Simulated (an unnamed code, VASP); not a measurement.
# BiTeBr in two plane-wave programs

Wanted: the spread between two codes on one cell, functional and k mesh. The cell comes out of the VASP series on this material, whose earlier steps may have relaxed, scaled or displaced it; both programs get it as it stands.

Method: plane waves, with VASP 6.6.1 beside it; relaxation of cell and atoms at PBEsol and relaxation of cell and atoms at PBEsol with D3(BJ), in the unnamed code.

## Step 1: The structure

The structure is trigonal, space group P3m1 (No. 156). Conventional cell: a = 4.264 Å, b = 4.264 Å, c = 6.531 Å, α = 90.00°, β = 90.00°, γ = 120.00°. Bi has 3 Te at 3.02 Å and 3 Br at 3.09 Å nearest. Nearest to Te lie 3 Bi at 3.02 Å. Br has 3 Bi at 3.09 Å nearest. Farther neighbours and most contacts between anions are not listed.

## Step 2: VASP: relaxation of cell and atoms, PBEsol

The relaxed volume is the usual yardstick between codes: its relative difference is about their pressure difference at one cell divided by the bulk modulus.

Lines of VASP's logs that name or quote its potential files are left out.

Contents of INCAR:

```
SYSTEM = BiTeBr
PREC = Accurate
ENCUT = 450
EDIFF = 1E-06
NELM = 100
ISMEAR = 0
SIGMA = 0.03
LREAL = .FALSE.
ALGO = Normal
GGA = PS
NBANDS = 20
LORBIT = 11
LWAVE = .FALSE.
LCHARG = .FALSE.
KPAR = 2
IBRION = 2
NSW = 50
ISIF = 3
EDIFFG = -0.004
```

Contents of POSCAR:

```
BiTeBr
1.0
    4.2635864437      0.0000000000      0.0000000000
   -2.1317932219      3.6923741715      0.0000000000
    0.0000000000      0.0000000000      6.5314967085
Bi Te Br
1 1 1
Direct
    0.0000000000      0.0000000000      0.0060084374
    0.3333333333      0.6666666667      0.2727260958
    0.6666666667      0.3333333333      0.7212654668
```

Contents of KPOINTS:

```
Automatic mesh
0
Gamma
6 6 4
0 0 0
```

PAW data sets: Bi_d, Te and Br (PBE family, release 64).

On the command line:

```
$ mpirun -np 2 vasp_std
```

Numbers of over 12 decimals in the logs are rounded to 6 here.

The program printed:

```text
[banner, memory and clock lines left out]
running    2 mpi-ranks, on    1 nodes
 distrk:  each k-point on    1 cores,    2 groups
 distr:  one band on    1 cores,    1 groups

 POSCAR found type information on POSCAR BiTeBr
 POSCAR found :  3 types and       3 ions
|                                                                             |
|               ----> ADVICE to this user running VASP <----                  |
|                                                                             |
|     You enforced a specific xc type in the INCAR file but a different       |
|     [... a line on the potential file left out ...]
|     I HOPE YOU KNOW WHAT YOU ARE DOING!                                     |
|                                                                             |

 LDA part: xc-table for (Slater+PW92), standard interpolation
 POSCAR, INCAR and KPOINTS ok, starting setup
 FFT: planning ... GRIDC
 FFT: planning ... GRID_SOFT
 FFT: planning ... GRID
 WAVECAR not read
 entering main loop
       N       E                     dE             d eps       ncg     rms          rms(c)
DAV:   1     0.218204138240E+03    0.21820E+03   -0.12042E+04   968   0.119E+03
DAV:   2     0.803103774609E+01   -0.21017E+03   -0.20329E+03  1112   0.308E+02
DAV:   3    -0.108259739531E+02   -0.18857E+02   -0.18664E+02  1192   0.103E+02
DAV:   4    -0.113347497139E+02   -0.50878E+00   -0.50812E+00  1104   0.199E+01
DAV:   5    -0.113554275719E+02   -0.20678E-01   -0.20677E-01  1404   0.384E+00    0.558E+00
DAV:   6    -0.110889605292E+02    0.26647E+00   -0.82266E-01  1136   0.532E+00    0.381E+00
DAV:   7    -0.110858785248E+02    0.30820E-02   -0.20688E-01  1152   0.212E+00    0.129E+00
DAV:   8    -0.110847758668E+02    0.11027E-02   -0.15745E-02  1096   0.874E-01    0.469E-01
DAV:   9    -0.110850801530E+02   -0.30429E-03   -0.27914E-03  1116   0.362E-01    0.999E-02
DAV:  10    -0.110850763849E+02    0.37681E-05   -0.19037E-04  1304   0.815E-02    0.569E-02
DAV:  11    -0.110851017336E+02   -0.25349E-04   -0.69657E-05  1092   0.424E-02    0.187E-02
DAV:  12    -0.110851012306E+02    0.50305E-06   -0.48915E-06  1108   0.145E-02
   1 F= -.11085101E+02 E0= -.11085101E+02  d E =-.110851E+02
[... from here on, the cycles between the ionic steps are left out ...]
   2 F= -.11085105E+02 E0= -.11085105E+02  d E =-.394236E-05
   3 F= -.11085106E+02 E0= -.11085106E+02  d E =-.431237E-05
   4 F= -.11085109E+02 E0= -.11085109E+02  d E =-.393087E-05
  10 F= -.11085110E+02 E0= -.11085110E+02  d E =-.473681E-05
  11 F= -.11085113E+02 E0= -.11085113E+02  d E =-.236813E-05
  12 F= -.11085104E+02 E0= -.11085104E+02  d E =0.619196E-05
  13 F= -.11085109E+02 E0= -.11085109E+02  d E =0.113275E-05
  14 F= -.11085112E+02 E0= -.11085112E+02  d E =-.200083E-05
  15 F= -.11085113E+02 E0= -.11085113E+02  d E =-.284432E-05
  16 F= -.11085113E+02 E0= -.11085113E+02  d E =-.299597E-05
  17 F= -.11085120E+02 E0= -.11085120E+02  d E =-.704459E-05
  18 F= -.11085103E+02 E0= -.11085103E+02  d E =0.106369E-04
  19 F= -.11085111E+02 E0= -.11085111E+02  d E =0.264232E-05
  20 F= -.11085118E+02 E0= -.11085118E+02  d E =-.436088E-05
  21 F= -.11085119E+02 E0= -.11085119E+02  d E =-.561806E-05
  22 F= -.11085119E+02 E0= -.11085119E+02  d E =-.598014E-05
  23 F= -.11085119E+02 E0= -.11085119E+02  d E =-.613909E-05
  24 F= -.11085119E+02 E0= -.11085119E+02  d E =-.620905E-05
 curvature:  -0.03 expect dE=-0.346E-06 dE for cont linesearch -0.589E-07
 ZBRENT: accuracy reached
 trial: gam= 0.00000 g(F)=  0.216E-05 g(S)=  0.829E-05 ort =-0.788E-05 (trialstep = 0.612E+00)
 search vector abs. value=  0.104E-04
 bond charge predicted
       N       E                     dE             d eps       ncg     rms          rms(c)
DAV:   1    -0.110851433039E+02   -0.23782E-04   -0.81549E-04  1268   0.296E-01    0.260E-02
DAV:   2    -0.110851260920E+02    0.17212E-04   -0.45696E-05  1260   0.751E-02    0.112E-02
DAV:   3    -0.110851222339E+02    0.38581E-05   -0.16885E-05  1160   0.448E-02    0.329E-03
DAV:   4    -0.110851224142E+02   -0.18033E-06   -0.62841E-07   504   0.659E-03
  25 F= -.11085122E+02 E0= -.11085122E+02  d E =-.292946E-05
 trial-energy change:   -0.000003  1 .order   -0.000005   -0.000006   -0.000003
 step:   1.3327(harm=  1.3327)  dis= 0.00034  next Energy=   -11.085126 (dE=-0.696E-05)
 reached required accuracy - stopping structural energy minimisation
```

Hardware: 2 MPI ranks of AMD EPYC 7R43 (Zen 3), shared host.

From OUTCAR (step 2):

```text
ion  position               nearest neighbor table
   1  0.000  0.000  0.006-   2 3.02   2 3.02   2 3.02   3 3.09   3 3.09   3 3.09
   2  0.333  0.667  0.273-   1 3.02   1 3.02   1 3.02
   3  0.667  0.333  0.721-   1 3.09   1 3.09   1 3.09

  LATTYP: Found a hexagonal cell.
 ALAT       =     4.2635864437
 C/A-ratio  =     1.5319254798

 Subroutine GETGRP returns: Found  6 space group operations
 (whereof  6 operations were pure point group operations)

The static configuration has the point symmetry C_3v.

 Found     24 irreducible k-points:

   k-points           NKPTS =     24   k-points in BZ     NKDIM =     24   number of bands    NBANDS=     20

   dimension x,y,z NGX =    30 NGY =   30 NGZ =   48
   dimension x,y,z NGXF=    60 NGYF=   60 NGZF=   96

   ENCUT  =  450.0 eV  33.07 Ry    5.75 a.u.   7.37  7.37 11.30*2*pi/ulx,y,z

   NELECT =      28.0000    total number of electrons

 k-points in reciprocal lattice and weights: Automatic mesh
   0.00000000  0.00000000  0.00000000       0.007
   0.16666667 -0.00000000  0.00000000       0.042
   0.33333333  0.00000000  0.00000000       0.042
   0.50000000  0.00000000  0.00000000       0.021
   0.16666667  0.16666667  0.00000000       0.042
   0.33333333  0.16666667  0.00000000       0.083
   0.33333333  0.33333333  0.00000000       0.014
   0.00000000  0.00000000  0.25000000       0.014
   0.16666667 -0.00000000  0.25000000       0.042
[...]
0.33333333  0.16666667  0.50000000       0.083
   0.33333333  0.33333333  0.50000000       0.014

 average (electrostatic) potential at core
       1-106.8253       2 -89.8174       3 -61.4355

 E-fermi :   3.8113

 k-point     1 :       0.0000    0.0000    0.0000
  band No.  band energies     occupation
    ...
     10       1.7036      2.00000
     11       1.7036      2.00000
     12       2.8000      2.00000
     13       2.9971      2.00000
     14       2.9971      2.00000
     15       5.2594      0.00000
     16       6.0513      0.00000
     17       6.0513      0.00000
     18      10.0028      0.00000
     19      10.6999      0.00000
    ...

 k-point     2 :       0.1667   -0.0000    0.0000
  band No.  band energies     occupation
    ...
     10       1.2454      2.00000
     11       1.4021      2.00000
     12       2.7944      2.00000
     13       2.9178      2.00000
     14       3.3077      2.00000
     15       5.4207      0.00000
     16       6.2400      0.00000
     17       6.2957      0.00000
     18       9.5300      0.00000
     19      10.5200      0.00000
    ...

 k-point     3 :       0.3333    0.0000    0.0000
  band No.  band energies     occupation
    ...
     10       0.4510      2.00000
     11       0.9213      2.00000
     12       2.0210      2.00000
     13       2.7525      2.00000
     14       3.1691      2.00000
     15       5.4663      0.00000
     16       6.5156      0.00000
     17       7.2192      0.00000
     18       8.5432      0.00000
     19      11.1048      0.00000
    ...

  Total       -0.0102690     -0.0102690      0.0100420      0.0000000     -0.0000000      0.0000000
  in kB       -0.1598274     -0.1598274      0.1562936      0.0000000     -0.0000000      0.0000000
  external PRESSURE =      -0.0544537 kB  Pullay stress =       0.0000000 kB

  energy-cutoff  :      450.00
  volume of cell :      102.94
      direct lattice vectors                 reciprocal lattice vectors
     4.265577696 -0.000000000 -0.000000000     0.234434834  0.135351015  0.000000000
    -2.132788848  3.694098647  0.000000000     0.000000000  0.270702029 -0.000000000
    -0.000000000  0.000000000  6.532840324     0.000000000 -0.000000000  0.153072775

 POSITION                                       TOTAL-FORCE (eV/Angst)
 -----------------------------------------------------------------------------------
     -0.00000      0.00000      0.03858        -0.000000      0.000000      0.000412
     -0.00000      2.46273      1.77888        -0.000000      0.000000      0.000664
      2.13279      1.23137      4.71538         0.000000     -0.000000     -0.001076
 -----------------------------------------------------------------------------------
    total drift:                               -0.000000     -0.000000     -0.001778

  FREE ENERGIE OF THE ION-ELECTRON SYSTEM (eV)
  ---------------------------------------------------
  free  energy   TOTEN  =       -11.0851224142 eV

  energy  without entropy=      -11.0851224142  energy(sigma->0) =      -11.08512241

 reached required accuracy - stopping structural energy minimisation

 total charge
# of ion       s       p       d       tot
------------------------------------------
    1        1.612   1.082   9.954  12.648
    2        1.403   1.922   0.023   3.348
    3        1.614   3.184   0.013   4.811
--------------------------------------------------
tot          4.629   6.187   9.990  20.806

[... 3 further parts left out ...]
```

CONTCAR:

```
BiTeBr
   1.00000000000000
     4.2655776960221745   -0.0000000000000269   -0.0000000000000001
    -2.1327888480611343    3.6940986465963959    0.0000000000000000
    -0.0000000000000001    0.0000000000000001    6.5328403237732617
  Bi              Te              Br
     1     1     1
Direct
     0.0000000000000000    0.0000000000000000    0.0059048712716511
     0.3333333332999970    0.6666666667000030    0.2722987857423496
     0.6666666667000030    0.3333333332999970    0.7217963429859995
```

## Step 3: unnamed code: relaxation of cell and atoms, PBEsol

The unnamed code runs on its default PAW (the set named soft_2) files.

The same cell, functional, mesh and smearing now go to the unnamed code, which takes its cutoff from its data sets.

Contents of input.yaml:

```yaml
crystal:
  lattice:
    - [4.2635864437, 0.0, 0.0]
    - [-2.1317932219, 3.6923741715, 0.0]
    - [0.0, 0.0, 6.5314967085]
  atoms:
    - { symbol: Bi, position: [0.0, 0.0, 0.0060084374] }
    - { symbol: Te, position: [0.3333333333, 0.6666666667, 0.2727260958] }
    - { symbol: Br, position: [0.6666666667, 0.3333333333, 0.7212654668] }
hamiltonian:
  xc: pbesol
  pseudopotentials: { kind: paw }
kpoints:
  mp_grid: { grid: [6, 6, 4] }
scf:
  occupations: { method: gaussian, width: 0.03 }
relax:
  f_tol: 0.01
  max_steps: 60
  cell: { stress_tol: 0.05 }
output:
  forces: true
  stress: true
```

On the command line:

```
$ dft run input.yaml --threads 4 --pin off --max-ram 9216MiB --backend cpu --events-out ev --progress --plain --runs-dir out
```

The program printed:

```text
Engine: dft, aarch64-unknown-linux-gnu
Pseudopotentials: kind: paw
Pseudopotential: Bi, paw, valence charge 15, recommended cutoff 420 eV (normal), Bi.paw
Pseudopotential: Te, paw, valence charge 16, recommended cutoff 420 eV (normal), Te.paw
Pseudopotential: Br, paw, valence charge 7, recommended cutoff 420 eV (normal), Br.paw
Functional definition: PBEsol
  exchange = pbesol_x
  correlation = pbesol_c
Crystal: 3 atoms, lattice volume = 102.824 Å³
Basis set: ecut = 420 eV, 1971 PW (Γ), exchange–correlation on 60×60×90 points (8 copies of the dense FFT grid, shifted against one another)
Bands: 23, of which v1, the nominal top of the filled ones, is band 19 counted from 1 (18 counted from 0)
Symmetry: 6 space group operations
Space group: P3m1 (ITA 156), of the structure as read, at distance tolerance 4.7e-5 Å
k-points: 24 of 144 (time reversal used)
Non-local potential: Bi, projectors of the file, l = 0: 2, l = 1: 2, l = 2: 2, l = 3: 2
Non-local potential: Te, projectors of the file, l = 0: 2, l = 1: 2, l = 2: 2, l = 3: 2
Non-local potential: Br, projectors of the file, l = 0: 2, l = 1: 2, l = 2: 2
PAW form: soft (Blöchl's): semilocal exchange-correlation on the pseudo side does not see the compensation charge
PAW frozen core: Bi, regenerated for the run's functional, and the local potential with it (the file was generated under x = pbe(κ = 0.804, μ = 0.219515), c = pbe(β = 0.066725))
PAW frozen core: Te, regenerated for the run's functional, and the local potential with it (the file was generated under x = pbe(κ = 0.804, μ = 0.219515), c = pbe(β = 0.066725))
PAW frozen core: Br, regenerated for the run's functional, and the local potential with it (the file was generated under x = pbe(κ = 0.804, μ = 0.219515), c = pbe(β = 0.066725))
PAW one-centre angular grid: Bi, 590 points (default); XC on 64 Gauss nodes
PAW one-centre angular grid: Te, 590 points (default); XC on 64 Gauss nodes
PAW one-centre angular grid: Br, 110 points (default); XC on 64 Gauss nodes
Initial density: superposition of atomic densities (neutral atoms: chi_scale 0, normalization atom), corrected by the library's trained network
Initial wavefunctions: pseudopotential atomic-orbital guess
Functional: x = pbesol(κ = 0.804, μ = 0.123457), c = pbesol(β = 0.046)
SCF iter   1: F=—  HF=-21881.402257 eV  |F-HF|=—  |Δ(HF+E_count)|=         —  Δρ=1.88e-3  dr2=6.16e-3  ethr=1.77e-3  ⟨swp⟩=7.5  Hψ=2874  notcnv=0
preconditioner: auto → Resta (q_TF=auto, 2.311 Å⁻¹)  ε∞=4.1  [insulator: Δε(μ)=1.068 eV  Ē_g=8.851 eV  σ=0.030 eV  W_gap=1.00  n_scr=22 (ndim 8)  ℏωp=15.5 eV  f_vac=0.043  D(μ)=0.00/eV (n_scr^D=0)  ε∞_Penn≈4.1]
SCF iter   2: F=—  HF=-21881.398883 eV  |F-HF|=—  |Δ(HF+E_count)|=   3.37e-3  Δρ=1.01e-3  dr2=1.03e-3  ethr=1.62e-5  ⟨swp⟩=2.1  Hψ=1163  notcnv=0
SCF iter   3: F=—  HF=-21881.398963 eV  |F-HF|=—  |Δ(HF+E_count)|=   8.01e-5  Δρ=3.34e-4  dr2=1.36e-4  ethr=2.70e-6  ⟨swp⟩=2.8  Hψ=977  notcnv=0
SCF iter   4: F=—  HF=-21881.399013 eV  |F-HF|=—  |Δ(HF+E_count)|=   5.05e-5  Δρ=1.17e-4  dr2=2.13e-5  ethr=3.57e-7  ⟨swp⟩=2.3  Hψ=690  notcnv=0
SCF iter   5: F=—  HF=-21881.399032 eV  |F-HF|=—  |Δ(HF+E_count)|=   1.91e-5  Δρ=2.35e-5  dr2=7.84e-7  ethr=5.60e-8  ⟨swp⟩=2.0  Hψ=720  notcnv=0
SCF iter   6: F=—  HF=-21881.399034 eV  |F-HF|=—  |Δ(HF+E_count)|=   1.07e-6  Δρ=1.01e-5  dr2=1.86e-7  ethr=2.63e-10  ⟨swp⟩=6.0  Hψ=2530  notcnv=0
SCF iter   7: F=-21881.399034 eV  HF=-21881.399034 eV  |F-HF|=1.73e-8  |Δ(HF+E_count)|=   1.61e-7  Δρ=2.57e-6  dr2=1.42e-8  ethr=2.63e-10  ⟨swp⟩=5.0  Hψ=2060  notcnv=0
SCF 1 converged in 7 iterations: F = -21881.399034 eV  dr2 = 1.42e-8
  greatest PAW one-centre occupation: 0.998 electrons in one spin orbital (limit 2), on the Te atom at site 1 (counted from 0), in its partial waves of l = 2
relax step   1: F+E_penalty+E_count = -21881.39903371 eV  Δ(F+E_penalty+E_count) = +0.000e0 eV  max|allowed force component| = 3.154e-2 eV/Å  Δτ_max = 0.0000 Å  P = -0.044 GPa  Ω = 102.824 Å³  (7 SCF iters, dr2 threshold 1.00e-7 eV, accepted)
[...]
relax step   2: F+E_penalty+E_count = -21881.39901936 eV  Δ(F+E_penalty+E_count) = +1.434e-5 eV  max|allowed force component| = 3.683e-2 eV/Å  Δτ_max = 0.0063 Å  P = +0.080 GPa  Ω = 102.829 Å³  energy of the carried Pulay correction = -8.239e-7 eV  (5 SCF iters, dr2 threshold 6.22e-8 eV, rejected (line search))
[...]
relax step   3: F+E_penalty+E_count = -21881.39911048 eV  Δ(F+E_penalty+E_count) = -7.677e-5 eV  max|allowed force component| = 4.357e-3 eV/Å  Δτ_max = 0.0031 Å  P = +0.009 GPa  Ω = 102.846 Å³  energy of the carried Pulay correction = -3.296e-6 eV  (8 SCF iters, accepted)
[...]
relax step   4: F+E_penalty+E_count = -21881.39911706 eV  Δ(F+E_penalty+E_count) = -6.575e-6 eV  max|allowed force component| = 4.358e-3 eV/Å  Δτ_max = 0.0000 Å  P = +0.009 GPa  Ω = 102.846 Å³  stress off target by 1.32e-2 GPa  SCF on the basis re-selected at this cell (its energy is not comparable with the rows above)  (5 SCF iters)
basis re-selected at this cell: Δ(F+E_penalty+E_count) = -6.575e-6 eV, ΔP = -0.000 GPa vs the last step (what re-selecting the basis moved, of the pressure what is left beyond the Pulay correction that the steps carried, after the strain that the cell walked since its last selection, with what the two solves' SCF thresholds leave and, on support functions, any second-order correction that the steps lacked; it is no m [...]
SCF converged after 5 iterations
Free energy (F): -21881.399117 eV
Harris-Foulkes:  -21881.399117 eV  (|F-HF|=3.64e-12)
Internal energy: -21881.399117 eV  (E = F + TS)
E sigma→0 (E₀):  -21881.399117 eV
Fermi energy:    6.950421 eV
--- Per-component energies (eV) ---
  E_band       = -438.800366
  E_kinetic    = 615.050014
  E_local      = -3591.493351  (includes V_loc(G=0)·N_el)
  E_nonlocal   = 326.257103
  E_hartree    = 1621.076604
  E_xc         = -535.206338
  E_vxc        = -352.007033  (∫ρ·V_xc dr)
  E_paw        = -17296.577677  (= ΣΔE_a)
  E_vpaw       = -678.759854  (= ΣTr[D̂ρ^β])
  E_aug_tail   = -0.000653  (compensation charges beyond the density's cutoff)
  E_ewald      = -3021.061656
  E_core_change = 0.556838  (= ΣΔE_core)
  E_smearing   = -0.000000  (= −TS)
  E_closure    = 0.000000  (closes the sum)
  Σ components = -21881.399117   (vs F -21881.399117, Δ=0.00e0)
--- Forces (eV/Å), atoms counted from 1 ---
  atom   1  Bi    -0.00000000     0.00000000     0.00006515
  atom   2  Te    -0.00000000     0.00000000    -0.00435811
  atom   3  Br     0.00000000    -0.00000000     0.00429194
  max |Σ_I F_I| component: 1.01e-6 eV/Å
--- Stress (GPa, compression-positive) ---
        0.007525      -0.000000      -0.000000
       -0.000000       0.007525       0.000000
       -0.000000       0.000000       0.013190
  P = ⅓ Tr σ = 0.0094 GPa (0.094 kbar)
--- Relaxed structure (3 steps of the walk, 2 accepted, 1 SCFs on fresh bases) ---
  F+E_penalty+E_count = -21881.39911706 eV   max|allowed force component| = 4.358e-3 eV/Å   (the final SCF, on the basis selected at the relaxed cell)
  cell:  # Å, volume = 102.8463 Å³
    - [4.264085, 2.8870816934480888e-11, 0]
    - [-2.132042, 3.692806, 0]
    - [0, 0, 6.531399]
  atoms:
    - { symbol: Bi, position: [0, 0, 0.00612858] }
    - { symbol: Te, position: [0.333333, 0.666667, 0.272245] }
    - { symbol: Br, position: [0.666667, 0.333333, 0.721627] }
```

Wall time 5.3 s (4 threads of Arm Neoverse V2, shared host); peak memory 0.4 GiB.

## Step 4: Side by side

Known differences besides the PAW data sets themselves: both relaxations stop at a tolerance, which leaves soft axes loose, and VASP keeps its plane-wave basis; the data sets hold 38 valence electrons in the unnamed code (default PAW (the set named soft_2) files) and 28 in VASP; the cutoff is 420 eV in the unnamed code and 450 eV in VASP; the unnamed code makes its cores anew for this functional, VASP keeps those of its PBE data sets; VASP leaves aspherical gradient terms in its spheres out (LASPH is not set), the unnamed code keeps them; the unnamed code adds a Pulay correction to the stress that steers its cell, VASP none. Total energies have different zeros and are not compared.

Both answers:

```tsv
quantity	unnamed code	VASP	difference
volume (Å³)	102.85	102.94	-0.09 %
edge a after relaxation, in the typed setting (Å)	4.264	4.266	-0.04 %
edge c after relaxation, in the typed setting (Å)	6.531	6.533	-0.02 %
```

The walks stopped with 0.01 GPa left in the unnamed code and -0.01 GPa in VASP; each walk ends within a tolerance, so the volume difference is uncertain by about these residues over the bulk modulus, most in soft cells.

(Continued in part 2 of 2.)

[Lines on the potential files, build, host, timing and source positions are cut from VASP's logs without a mark.]

[Logs are printed without paths, hosts, clocks, repeated set-up lines and the standing remarks that a program may print on its own settings, such as how far it seeks lower states.]

[Hosts, paths, dates, database ids (printed as entryN), source tags and the programs' standing remarks are cut or masked in the printed files.]
